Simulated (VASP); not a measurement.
# SnAs (P1) in VASP: notebook, part 2 of 3

VASP 6.6.1. The steps go on from the part before.

**4. Single point, r2SCAN**

This run uses another cell than the first one, of 23.38 Å³/atom.

POSCAR

```
SnAs
1.0
    0.0017100000      2.8863100000      2.8930100000
    2.8973600000      0.0320100000      2.8627100000
    2.8748600000      2.8335200000      0.0545100000
Sn As
1 1
Direct
    0.9956600000      0.9983000000      0.0118100000
    0.4926963936      0.5046076424      0.5092487604
```

INCAR.step1

```
SYSTEM = SnAs
  ALGO = Normal
  EDIFF = 1E-4
  ENCUT = 520
  GGA = PE
  ISMEAR = 1
  LASPH = .TRUE.
  LCHARG = .FALSE.
  LREAL = .FALSE.
  LWAVE = .TRUE.
  NBANDS = 16
  NELM = 60
  PREC = Accurate
  SIGMA = 0.1
```

INCAR.step2

```
SYSTEM = SnAs
  ALGO = Normal
  EDIFF = 1E-6
  ENCUT = 520
  ISIF = 2
  ISMEAR = 1
  ISTART = 1
  LASPH = .TRUE.
  LCHARG = .FALSE.
  LMIXTAU = .TRUE.
  LREAL = .FALSE.
  LWAVE = .FALSE.
  METAGGA = R2SCAN
  NBANDS = 16
  NELM = 60
  PREC = Accurate
  SIGMA = 0.1
```

KPOINTS

```
k-points
0
G
  6 6 6
  0 0 0
```

Started as:

```sh
$ cat potpaw_PBE.64/Sn_d/POTCAR potpaw_PBE.64/As/POTCAR > POTCAR
$ cp INCAR.step1 INCAR
$ mpirun -np 1 vasp_std > vasp.out
$ cp INCAR.step2 INCAR
$ mpirun -np 1 vasp_std > vasp.out
```

Wall time 2.5 min (1 thread of Intel Xeon 6975P-C (Granite Rapids), shared host); peak memory 0.24 GiB.

It converged, with:

```
Free energy            : -39.4993 eV
Pressure               : 1.0 GPa
Largest force          : 0.037 eV/Å
Band gap on the k mesh : zero (an odd number of electrons rules out a gap without spin polarisation)
```

Forces on the atoms (eV/Å):
```
Sn   0.006 -0.031  0.019
As  -0.006  0.031 -0.019
```

Stress tensor (GPa, compression positive):
```
-0.03  0.31 -0.38
 0.31  1.64 -0.99
-0.38 -0.99  1.30
```

Levels at points of the mesh, in eV from the Fermi level:
| k point | band 6 | band 7 | band 8 | band 9 | band 10 | band 11 | band 12 | band 13 |
| --- | --- | --- | --- | --- | --- | --- | --- | --- |
| (0.00, 0.00, 0.00) | -13.50 | -2.13 | -1.21 | -0.90 | -0.76 | 5.85 | 6.21 | 6.36 |
| (0.50, 0.00, 0.00) | -11.37 | -8.58 | -0.48 | -0.29 | 1.46 | 1.89 | 2.04 | 3.15 |
| (0.00, 0.50, 0.00) | -11.31 | -8.48 | -0.52 | -0.44 | 1.43 | 1.71 | 1.78 | 2.95 |
| (0.50, 0.50, 0.00) | -10.69 | -5.79 | -5.34 | -3.35 | -3.13 | 3.39 | 8.06 | 8.50 |
| (0.00, 0.00, 0.50) | -11.27 | -8.40 | -0.57 | -0.54 | 1.33 | 1.62 | 1.64 | 2.81 |
| (0.50, 0.00, 0.50) | -10.67 | -5.80 | -5.36 | -3.35 | -3.15 | 3.38 | 8.09 | 8.45 |
| (0.00, 0.50, 0.50) | -10.81 | -5.78 | -5.21 | -3.40 | -2.97 | 3.45 | 8.30 | 8.46 |
| (0.50, 0.50, 0.50) | -11.37 | -8.59 | -0.47 | -0.29 | 1.48 | 1.92 | 2.02 | 3.15 |

Caveat: the PAW data sets were made with another functional, which shifts forces and pressure a little; spin-orbit coupling is left out, which moves the levels of the heavy elements.

**5. Single point, r2SCAN**

This run uses another cell than the first one, of 23.38 Å³/atom.

Changes to POSCAR since step 4:

```diff
@@ -9,2 +9,2 @@
     0.9956600000      0.9983000000      0.0118100000
-    0.4926963936      0.5046076424      0.5092487604
+    0.4940836064      0.5032323576      0.5078512396
```

INCAR.step1

```
SYSTEM = SnAs
PREC     = Accurate       ! precision mode
ENCUT    = 520            ! plane-wave cutoff, eV
ISMEAR   = 1              ! smearing method
SIGMA    = 0.1            ! smearing width, eV
LREAL    = .False.        ! projectors in reciprocal space
LASPH    = .True.         ! aspherical terms in the spheres
NELM     = 60             ! most SCF steps
NBANDS   = 16             ! bands
GGA      = PE             ! functional
ALGO     = Normal         ! electronic algorithm
EDIFF    = 1E-4           ! SCF threshold, eV
LWAVE    = .True.         ! write WAVECAR
LCHARG   = .False.        ! write CHGCAR
```

INCAR.step2

```
SYSTEM = SnAs
PREC     = Accurate       ! precision mode
ENCUT    = 520            ! plane-wave cutoff, eV
EDIFF    = 1E-6           ! SCF threshold, eV
ISMEAR   = 1              ! smearing method
SIGMA    = 0.1            ! smearing width, eV
LREAL    = .False.        ! projectors in reciprocal space
LASPH    = .True.         ! aspherical terms in the spheres
NELM     = 60             ! most SCF steps
ALGO     = Normal         ! electronic algorithm
ISIF     = 2              ! what is computed and relaxed
LWAVE    = .False.        ! write WAVECAR
LCHARG   = .True.         ! write CHGCAR
METAGGA  = R2SCAN         ! meta-GGA
LMIXTAU  = .True.       
LELF     = .True.         ! ELF
LVHAR    = .True.       
NBANDS   = 16             ! bands
ISTART   = 1
```

KPOINTS

```
Automatic mesh
0
Gamma
  6 6 6
  0 0 0
```

Potentials or basis: VASP PAW PBE potentials, release 64 (Sn_d, As).

Started as:

```sh
$ cat potpaw_PBE.64/Sn_d/POTCAR potpaw_PBE.64/As/POTCAR > POTCAR
$ cp INCAR.step1 INCAR
$ mpirun -np 1 vasp_std > vasp.out
$ cp INCAR.step2 INCAR
$ mpirun -np 1 vasp_std > vasp.out
```

OUTCAR:

```text
SYSTEM = SnAs
   PREC = Accurate
   ENCUT = 520
   EDIFF = 1E-6
   ISMEAR = 1
   LREAL = .False.
   LASPH = .True.
   NELM = 60
   ISIF = 2
   METAGGA = R2SCAN
   ISTART = 1

 ion  position               nearest neighbor table
   1  0.996  0.998  0.012-   2 2.83   2 2.84   2 2.86   2 2.86   2 2.88   2 2.89
   2  0.494  0.503  0.508-   1 2.83   1 2.84   1 2.86   1 2.86   1 2.88   1 2.89

  LATTYP: Found a triclinic cell.
 ALAT       =     4.0369080928
 B/A-ratio  =     1.4294598906
 C/A-ratio  =     1.0123092656
 COS(alpha) =     0.0008451242
 COS(beta)  =     0.5056020245
 COS(gamma) =     0.7096622321

  Lattice vectors:

 A1 = (  -2.8748600000,  -2.8335200000,  -0.0545100000)
 A2 = (  -5.7705100000,   0.0207800000,  -0.0242100000)
 A3 = (  -0.0017100000,  -2.8863100000,  -2.8930100000)

Analysis of symmetry for initial positions (statically):
=====================================================================
 Subroutine PRICEL returns:
 Original cell was already a primitive cell.

 Routine SETGRP: Setting up the symmetry group for a
 triclinic supercell.

 Subroutine GETGRP returns: Found  1 space group operations
 (whereof  1 operations were pure point group operations)
 out of a pool of  2 trial point group operations.

The static configuration has the point symmetry C_1 .

Analysis of symmetry for dynamics (positions and initial velocities):
=====================================================================
 Subroutine PRICEL returns:
 Original cell was already a primitive cell.

 Routine SETGRP: Setting up the symmetry group for a
 triclinic supercell.

 Subroutine GETGRP returns: Found  1 space group operations
 (whereof  1 operations were pure point group operations)
 out of a pool of  2 trial point group operations.

The dynamic configuration has the point symmetry C_1 .

 Subroutine INISYM returns: Found  1 space group operations
 (whereof  1 operations are pure point group operations),
 and found     1 'primitive' translations

----------------------------------------------------------------------------------------

                                     Primitive cell

  volume of cell :      46.7689

  direct lattice vectors                    reciprocal lattice vectors
     0.001710000  2.886310000  2.893010000    -0.173401601  0.172592392  0.173570561
     2.897360000  0.032010000  2.862710000     0.171910605 -0.177829851  0.177316397
     2.874860000  2.833520000  0.054510000     0.174690109  0.179118971 -0.178807400

  length of vectors
     4.086599467  4.073184031  4.036908093     0.299971647  0.304331754  0.307526139

  position of ions in fractional coordinates (direct lattice)
     0.995660000  0.998300000  0.011810000
     0.494083606  0.503232358  0.507851240

  ion indices of the primitive-cell ions
   primitive index   ion index
                 1           1
                 2           2

----------------------------------------------------------------------------------------

 KPOINTS: Automatic mesh

Automatic generation of k-mesh.
 Grid dimensions read from file:
 generate k-points for:    6    6    6

 Generating k-lattice:

  Cartesian coordinates                     Fractional coordinates (reciprocal lattice)
    -0.028900267  0.028765399  0.028928427     0.166666667 -0.000000000 -0.000000000
     0.028651768 -0.029638308  0.029552733    -0.000000000  0.166666667 -0.000000000
     0.029115018  0.029853162 -0.029801233     0.000000000  0.000000000  0.166666667

  Length of vectors
     0.049995274  0.050721959  0.051254356

  Shift w.r.t. Gamma in fractional coordinates (k-lattice)
     0.000000000  0.000000000  0.000000000

 Subroutine IBZKPT returns following result:
 ===========================================

 Found    112 irreducible k-points:

 Following reciprocal coordinates:
            Coordinates               Weight
  0.000000  0.000000  0.000000      1.000000
  0.166667  0.000000  0.000000      2.000000
  0.333333  0.000000  0.000000      2.000000
  0.500000  0.000000  0.000000      1.000000
 -0.000000  0.166667 -0.000000      2.000000
  0.166667  0.166667 -0.000000      2.000000
[... 16 lines left out ...]
  0.333333 -0.000000  0.166667      2.000000
  0.500000 -0.000000  0.166667      2.000000
 [... further k-points ...]
   k-points           NKPTS =    112   k-points in BZ     NKDIM =    112   number of bands    NBANDS=     16
   number of dos      NEDOS =    301   number of ions     NIONS =      2
   total plane-waves  NPLWV =  27000
   dimension x,y,z NGX =    30 NGY =   30 NGZ =   30
   dimension x,y,z NGXF=    60 NGYF=   60 NGZF=   60
   ions per type =               1   1
   NGX,Y,Z   is equivalent  to a cutoff of  12.20, 12.24, 12.35 a.u.
   NGXF,Y,Z  is equivalent  to a cutoff of  24.41, 24.49, 24.71 a.u.
 SYSTEM =  SnAs
   PREC   = accura    normal or accurate (medium, high low for compatibility)
   ISTART =      1    job   : 0-new  1-cont  2-samecut
   ICHARG =      0    charge: 1-file 2-atom 10-const
   ISPIN  =      1    spin polarized calculation?
   LNONCOLLINEAR =      F non collinear calculations
   LSORBIT =      F    spin-orbit coupling
   LASPH  =      T    aspherical Exc in radial PAW
   ENCUT  =  520.0 eV  38.22 Ry    6.18 a.u.   7.60  7.57  7.51*2*pi/ulx,y,z
   NELM   =     60;   NELMIN=  2; NELMDL=  0     # of ELM steps
   EDIFF  = 0.1E-05   stopping-criterion for ELM
   LREAL  =      F    real-space projection
   EDIFFG = 0.1E-04   stopping-criterion for IOM
   NSW    =      0    number of steps for IOM
   IBRION =     -1    ionic relax: 0-MD 1-quasi-New 2-CG
   NFREE  =      0    steps in history (QN), initial steepest desc. (CG)
   ISIF   =      2    stress and relaxation
   ISYM   =      2    0-nonsym 1-usesym 2-fastsym
   POTIM  = 0.5000    time-step for ionic-motion
   TEBEG  =    0.0;   TEEND  =   0.0 temperature during run
   PSTRESS=    0.0 pullay stress
   NELECT =      19.0000    total number of electrons
   NUPDOWN=      -1.0000    fix difference up-down
   EMIN   =  10.00;   EMAX   =-10.00  energy-range for DOS
   EFERMI =   0.00;   METHOD = LEGACY
   ISMEAR =     1;   SIGMA  =   0.10  broadening in eV -4-tet -1-fermi 0-gaus
   EFERMI_NEDOS =   21; number of points for ismear=-14 and -15
   IALGO  =     38    algorithm
   IMIX   =      4    mixing-type and parameters
     AMIX     =   0.40;   BMIX     =  1.00
     AMIX_MAG =   1.60;   BMIX_MAG =  1.00
  volume/ion in A,a.u.               =      23.38       157.81
  Fermi-wavevector in a.u.,A,eV,Ry     =   1.212477  2.291250 20.001945  1.470102
  Thomas-Fermi vector in A             =   2.347960
   LORBIT       =      0    0 simple, 1 ext, 2 COOP (PROOUT), +10 PAW based schemes
   METAGGA = R2SCAN    functional components
   LHFCALC =     F    Hartree Fock is set to
   AEXX    =    0.0000 exact exchange contribution
   IVDW    =     0    specifies the selected vdW correction
   LEPSILON=     F    determine dielectric tensor
   LRPA    =     F    only Hartree local field effects (RPA)
 non-spin polarized calculation
 Methfessel and Paxton  Order N= 1 SIGMA  =   0.10
  energy-cutoff  :      520.00
  volume of cell :       46.77
 maximum number of plane-waves:      1282
   NGX = 15   NGY = 15   NGZ = 15

 number of electron      19.0000001 magnetization

 Free energy of the ion-electron system (eV)
  ---------------------------------------------------
  ext. energy  EPLUGINS =         0.00000000
  ---------------------------------------------------
  free energy    TOTEN  =       -39.49933214 eV

  energy without entropy =      -39.49965102  energy(sigma->0) =      -39.49943844

 E-fermi :   6.6810     XC(G=0): -10.9847

 val. band max:        6.6516065157   @ k =  -0.1667  -0.3333   0.1667
 cond. band min:       6.6922172348   @ k =  -0.3333   0.1667   0.1667
 fundamental gap:      0.0406107191
 Fermi energy:         6.6809657493

 k-point     1 :       0.0000    0.0000    0.0000
  band No.  band energies     occupation
      1     -15.3059      2.00000
      2     -15.3004      2.00000
      3     -15.2850      2.00000
      4     -15.2838      2.00000
      5     -15.2813      2.00000
      6      -6.8175      2.00000
[... 8 lines left out ...]
     15      13.3469      0.00000
     16      13.7113      0.00000
[... 419 lines left out ...]
 k-point    24 :       0.5000   -0.0000    0.1667
  band No.  band energies     occupation
      1     -15.3260      2.00000
      2     -15.3121      2.00000
      3     -15.2782      2.00000
      4     -15.2672      2.00000
      5     -15.2574      2.00000
      6      -4.5759      2.00000
[... 8 lines left out ...]
     15      18.1111      0.00000
     16      18.4777      0.00000

 [... further k-points ...]
[... 5 lines left out ...]
  --------------------------------------------------------------------------------------
  -------------------------------------------------------------------------------------
  Total       -0.0133217      0.4785627      0.3792120      0.0912701     -0.2902858     -0.1127793
  in kB       -0.4563647     16.3942788     12.9907895      3.1266681     -9.9444172     -3.8635182
  external PRESSURE =       9.6429012 kB  Pullay stress =       0.0000000 kB

 VOLUME and BASIS-vectors are now :
 -----------------------------------------------------------------------------
  energy-cutoff  :      520.00
  volume of cell :       46.77
      direct lattice vectors                 reciprocal lattice vectors
     0.001710000  2.886310000  2.893010000    -0.173401601  0.172592392  0.173570561
     2.897360000  0.032010000  2.862710000     0.171910605 -0.177829851  0.177316397
     2.874860000  2.833520000  0.054510000     0.174690109  0.179118971 -0.178807400

 POSITION                                       TOTAL-FORCE (eV/Angst)
 -----------------------------------------------------------------------------------
      2.92809      2.93920      5.73894         0.000560     -0.031780      0.019789
      2.91889      2.88119      2.89768        -0.000560      0.031780     -0.019789
 -----------------------------------------------------------------------------------
    total drift:                               -0.000307      0.000150     -0.000199

  FREE ENERGIE OF THE ION-ELECTRON SYSTEM (eV)
  ---------------------------------------------------
  free  energy   TOTEN  =       -39.4993321449 eV

  energy  without entropy=      -39.4996510221  energy(sigma->0) =      -39.49943844
```

Run time: 2.5 min. Hardware: 1 thread of Intel Xeon 6975P-C (Granite Rapids), shared host; peak memory 0.23 GiB.

Results:

```yaml
Free_energy: -39.4993 eV
Pressure: 1.0 GPa
Largest_force: 0.037 eV/Å
Band_gap_on_the_k_mesh: zero (an odd number of electrons rules out a gap without spin polarisation)
```

Forces in eV/Å, atoms in the order of the input:
```
Sn   0.001 -0.032  0.020
As  -0.001  0.032 -0.020
```

Stress tensor (GPa, compression positive):
```
-0.05  0.31 -0.39
 0.31  1.64 -0.99
-0.39 -0.99  1.30
```

Levels at points of the mesh, in eV from the Fermi level:
```
           k point  band 7  band 8  band 9  band 10  band 11  band 12
(0.00, 0.00, 0.00)   -2.13   -1.21   -0.90    -0.76     5.85     6.22
(0.50, 0.00, 0.00)   -8.58   -0.48   -0.29     1.46     1.89     2.04
(0.00, 0.50, 0.00)   -8.48   -0.52   -0.44     1.43     1.71     1.78
(0.50, 0.50, 0.00)   -5.79   -5.34   -3.35    -3.13     3.39     8.06
(0.00, 0.00, 0.50)   -8.40   -0.56   -0.54     1.33     1.62     1.64
(0.50, 0.00, 0.50)   -5.80   -5.36   -3.35    -3.15     3.38     8.09
(0.00, 0.50, 0.50)   -5.78   -5.22   -3.40    -2.97     3.45     8.30
(0.50, 0.50, 0.50)   -8.59   -0.47   -0.29     1.48     1.92     2.02
```

Caveat: the PAW data sets were made with another functional, which shifts forces and pressure a little; spin-orbit coupling is left out, which moves the levels of the heavy elements.

(Part 2 of 3 ends here.)

The gap in the log of VASP goes by the Fermi energy; the results here count the filled bands.